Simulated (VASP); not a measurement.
# ScI3 (I4/mmm) in VASP: notebook, part 2 of 2

VASP 6.6.1. The steps go on from the part before.

### 3 Single point, PBE (species swapped into the EuAu3 type (I4/mmm, No. 139))

Input file INCAR:

```
  PREC = Accurate
  ENCUT = 520
  EDIFF = 1E-7
  ISMEAR = 0
  SIGMA = 0.1
  LREAL = F
  LASPH = T
  NELM = 100
  ALGO = Fast
  ISIF = 2
  LWAVE = F
  LCHARG = F
  GGA = PE
  NBANDS = 24
```

Input file KPOINTS:

```
regular mesh
0
Gamma
  4 4 4
```

Input file POSCAR:

```
ScI3
1.0
   -2.7348875628      2.7348875628      4.1262146759
    2.7348875628     -2.7348875628      4.1262146759
    2.7348875628      2.7348875628     -4.1262146759
Sc I
1 3
Direct
    0.0000000000      0.0000000000      0.0000000000
    0.7500000000      0.2500000000      0.5000000000
    0.2500000000      0.7500000000      0.5000000000
    0.5000000000      0.5000000000      0.0000000000
```

Potentials or basis: VASP PAW PBE potentials, release 64 (Sc_sv, I).

Command:

```sh
$ cat potpaw_PBE.64/Sc_sv/POTCAR potpaw_PBE.64/I/POTCAR > POTCAR
$ mpirun -np 1 vasp_std > vasp.out
```

OUTCAR:

```text
PREC = Accurate
   ENCUT = 520
   EDIFF = 1E-7
   ISMEAR = 0
   LREAL = F
   LASPH = T
   NELM = 100
   ISIF = 2
   GGA = PE

 ion  position               nearest neighbor table
   1  0.000  0.000  0.000-   2 3.43   3 3.43   2 3.43   3 3.43   2 3.43   3 3.43   2 3.43   3 3.43

   2  0.750  0.250  0.500-   4 3.43   1 3.43   1 3.43   4 3.43   1 3.43   4 3.43   4 3.43   1 3.43

   3  0.250  0.750  0.500-   1 3.43   4 3.43   1 3.43   4 3.43   1 3.43   4 3.43   1 3.43   4 3.43

   4  0.500  0.500  0.000-   3 3.43   2 3.43   2 3.43   3 3.43   2 3.43   3 3.43   3 3.43   2 3.43

  LATTYP: Found a body centered tetragonal cell.
 ALAT       =     5.4697751256
 C/A-ratio  =     1.5087328386

  Lattice vectors:

 A1 = (  -2.7348875628,   2.7348875628,   4.1262146759)
 A2 = (   2.7348875628,  -2.7348875628,   4.1262146759)
 A3 = (   2.7348875628,   2.7348875628,  -4.1262146759)

Analysis of symmetry for initial positions (statically):
[... 162 lines left out ...]
  ---------------------------------------------------
  free energy    TOTEN  =       -12.20484005 eV

  energy without entropy =      -12.20334683  energy(sigma->0) =      -12.20409344

 E-fermi :   5.8257     XC(G=0):  -9.4514

 val. band max:        5.7347219386   @ k =   0.5000   0.5000   0.0000
 cond. band min:       5.8947197138   @ k =   0.0000   0.0000   0.0000
 fundamental gap:      0.1599977753
 Fermi energy:         5.8257202200

 k-point     1 :       0.0000    0.0000    0.0000
  band No.  band energies     occupation
      1     -45.7738      2.00000
      2     -24.3297      2.00000
      3     -24.3165      2.00000
      4     -24.3165      2.00000
      5      -8.3205      2.00000
      6      -6.5650      2.00000
[... 340 lines left out ...]
     23      10.9405      0.00000
     24      11.2130      0.00000

------------------------ aborting loop because EDIFF is reached ----------------------------------------

  FORCE on cell =-STRESS in cart. coord.  units (eV):
  Direction    XX          YY          ZZ          XY          YZ          ZX
  --------------------------------------------------------------------------------------
  -------------------------------------------------------------------------------------
  Total        0.0897017      0.0897017     -0.1349435      0.0000000     -0.0000000     -0.0000000
  in kB        1.1641808      1.1641808     -1.7513448      0.0000000     -0.0000000     -0.0000000
  external PRESSURE =       0.1923389 kB  Pullay stress =       0.0000000 kB

 VOLUME and BASIS-vectors are now :
 -----------------------------------------------------------------------------
  energy-cutoff  :      520.00
  volume of cell :      123.45
      direct lattice vectors                 reciprocal lattice vectors
    -2.734887563  2.734887563  4.126214676     0.000000000  0.182822872  0.121176439
     2.734887563 -2.734887563  4.126214676     0.182822872  0.000000000  0.121176439
     2.734887563  2.734887563 -4.126214676     0.182822872  0.182822872  0.000000000

 POSITION                                       TOTAL-FORCE (eV/Angst)
 -----------------------------------------------------------------------------------
      0.00000      0.00000      0.00000        -0.000000     -0.000000     -0.000000
      0.00000      2.73489      2.06311        -0.000000     -0.000000      0.000000
      2.73489      0.00000      2.06311         0.000000      0.000000     -0.000000
      0.00000      0.00000      4.12621        -0.000000     -0.000000     -0.000000
 -----------------------------------------------------------------------------------
    total drift:                               -0.000000      0.000000      0.000000

  FREE ENERGIE OF THE ION-ELECTRON SYSTEM (eV)
  ---------------------------------------------------
  free  energy   TOTEN  =       -12.2048400495 eV

  energy  without entropy=      -12.2033468277  energy(sigma->0) =      -12.20409344
```

stdout:

```text
POSCAR found type information on POSCAR ScI
 POSCAR found :  2 types and       4 ions
 scaLAPACK will be used
 LDA part: xc-table for (Slater+PW92), standard interpolation
 POSCAR, INCAR and KPOINTS ok, starting setup
 FFT: planning ... GRIDC
 FFT: planning ... GRID_SOFT
 FFT: planning ... GRID
 WAVECAR not read
 entering main loop
```

Wall time 57 s (1 thread of Intel Xeon Platinum 8488C (Sapphire Rapids), shared host); peak memory 0.27 GiB.

What came out:

| Item | Value |
| --- | --- |
| Free energy | -12.2048 eV |
| Pressure | 0.0 GPa |
| Band gap on the k mesh | 0.16 eV, indirect (least direct gap 0.39 eV) |

Levels at points of the mesh, in eV from the valence-band top:
| k point | band 12 | band 13 | band 14 | band 15 | band 16 | band 17 | band 18 | band 19 | band 20 | band 21 |
| --- | --- | --- | --- | --- | --- | --- | --- | --- | --- | --- |
| (0.00, 0.00, 0.00) | -3.23 | -3.23 | -1.18 | -1.15 | -1.15 | 0.16 | 0.22 | 1.25 | 1.25 | 1.37 |
| (0.50, 0.00, 0.00) | -3.14 | -2.50 | -1.21 | -0.88 | -0.52 | 0.69 | 0.88 | 0.97 | 1.46 | 1.53 |
| (0.50, 0.50, 0.00) | -2.09 | -1.72 | -1.11 | -0.32 | 0.00 | 0.39 | 0.48 | 0.62 | 0.98 | 1.03 |
| (0.50, 0.50, 0.50) | -1.87 | -1.85 | -1.54 | -0.36 | -0.36 | 0.36 | 0.45 | 0.53 | 0.91 | 0.91 |

Caveat: spin-orbit coupling is left out, which moves the levels of the heavy elements. A k mesh can miss the band edges.

### 4 Relaxation of cell and atoms, PBE (species swapped into the EuAu3 type (I4/mmm, No. 139))

Input file INCAR:

```
SYSTEM = ScI3
PREC = Accurate
ENCUT = 600
EDIFF = 1E-7
ISMEAR = 0
SIGMA = 0.1
LREAL = .FALSE.
LASPH = .TRUE.
NELM = 100
ALGO = Normal
ISIF = 3
LWAVE = .FALSE.
LCHARG = .FALSE.
GGA = PE
IBRION = 2
NSW = 90
EDIFFG = -0.04
```

Input file KPOINTS:

```
regular mesh
0
G
  4 4 4
  0 0 0
```

Input file POSCAR:

```
ScI3
1.0
   -2.8638137700      2.8638137700      4.5888409500
    2.8638137700     -2.8638137700      4.5888409500
    2.8638137700      2.8638137700     -4.5888409500
Sc I
1 3
Direct
    0.0000000000      0.0000000000      0.0000000000
    0.7500000000      0.2500000000      0.5000000000
    0.2500000000      0.7500000000      0.5000000000
    0.5000000000      0.5000000000      0.0000000000
```

Command:

```sh
$ cat potpaw_PBE.64/Sc_sv/POTCAR potpaw_PBE.64/I/POTCAR > POTCAR
$ mpirun -np 1 vasp_std > vasp.out
```

Run time: 11 min. Hardware: 1 thread of Intel Xeon Platinum 8488C (Sapphire Rapids), shared host; peak memory 0.39 GiB.

The run converged. Its results:

| Quantity | Value |
| --- | --- |
| Free energy | -12.2109 eV |
| Relaxed volume | 30.89 Å³/atom |
| Relaxed cell | a = 5.601 Å, b = 5.601 Å, c = 5.601 Å, α = 120.36°, β = 120.36°, γ = 89.38° |
| Space group after relaxing (to 0.05 Å) | I4/mmm (No. 139) |
| Energy gained by relaxing | 120.5 meV/atom |
| Ionic steps | 11 |
| Pressure after relaxing | 0.0 GPa |
| Band gap on the k mesh | 0.34 eV, indirect (least direct gap 0.54 eV) |

Step by step:
```
step  energy change (eV)  largest force (eV/Å)  pressure (GPa)  volume (Å³)
   1              0.0000                0.0000           -4.55       150.54
   2             -0.4444                0.0000           -1.28       128.42
   3             -0.4644                0.0000           -0.09       123.95
   4             -0.4645                0.0000            0.06       123.45
   5             -0.4664                0.0000            0.06       123.43
   6             -0.4711                0.0000            0.08       123.34
   7             -0.4775                0.0000            0.14       123.08
   8             -0.4799                0.0000            0.40       122.21
   9             -0.4812                0.0000            0.26       122.64
  10             -0.4755                0.0000           -0.78       126.19
  11             -0.4820                0.0000           -0.03       123.56
```

Final structure:
```
Sc I
1.0
    -2.78525    2.78525    3.98178
     2.78525   -2.78525    3.98178
     2.78525    2.78525   -3.98178
Sc I
1 3
Cartesian
  0.0000 0.0000 0.0000
  0.0000 2.7852 1.9909
  2.7852 0.0000 1.9909
  0.0000 0.0000 3.9818
```

Levels at points of the mesh, in eV from the valence-band top:
```csv
k point,band 14,band 15,band 16,band 17,band 18,band 19
"(0.00, 0.00, 0.00)",-1.03,-1.02,-1.02,0.34,0.35,1.45
"(0.50, 0.00, 0.00)",-0.91,-0.85,-0.29,0.84,1.04,1.07
"(0.50, 0.50, 0.00)",-1.10,-0.05,0.00,0.54,0.63,0.75
"(0.50, 0.50, 0.50)",-1.17,-0.06,-0.06,0.53,0.62,0.74
```

Caveat: the volume moved by over 15 % at a fixed basis, so the end points are rough; spin-orbit coupling is left out, which moves the levels of the heavy elements. A k mesh can miss the band edges.
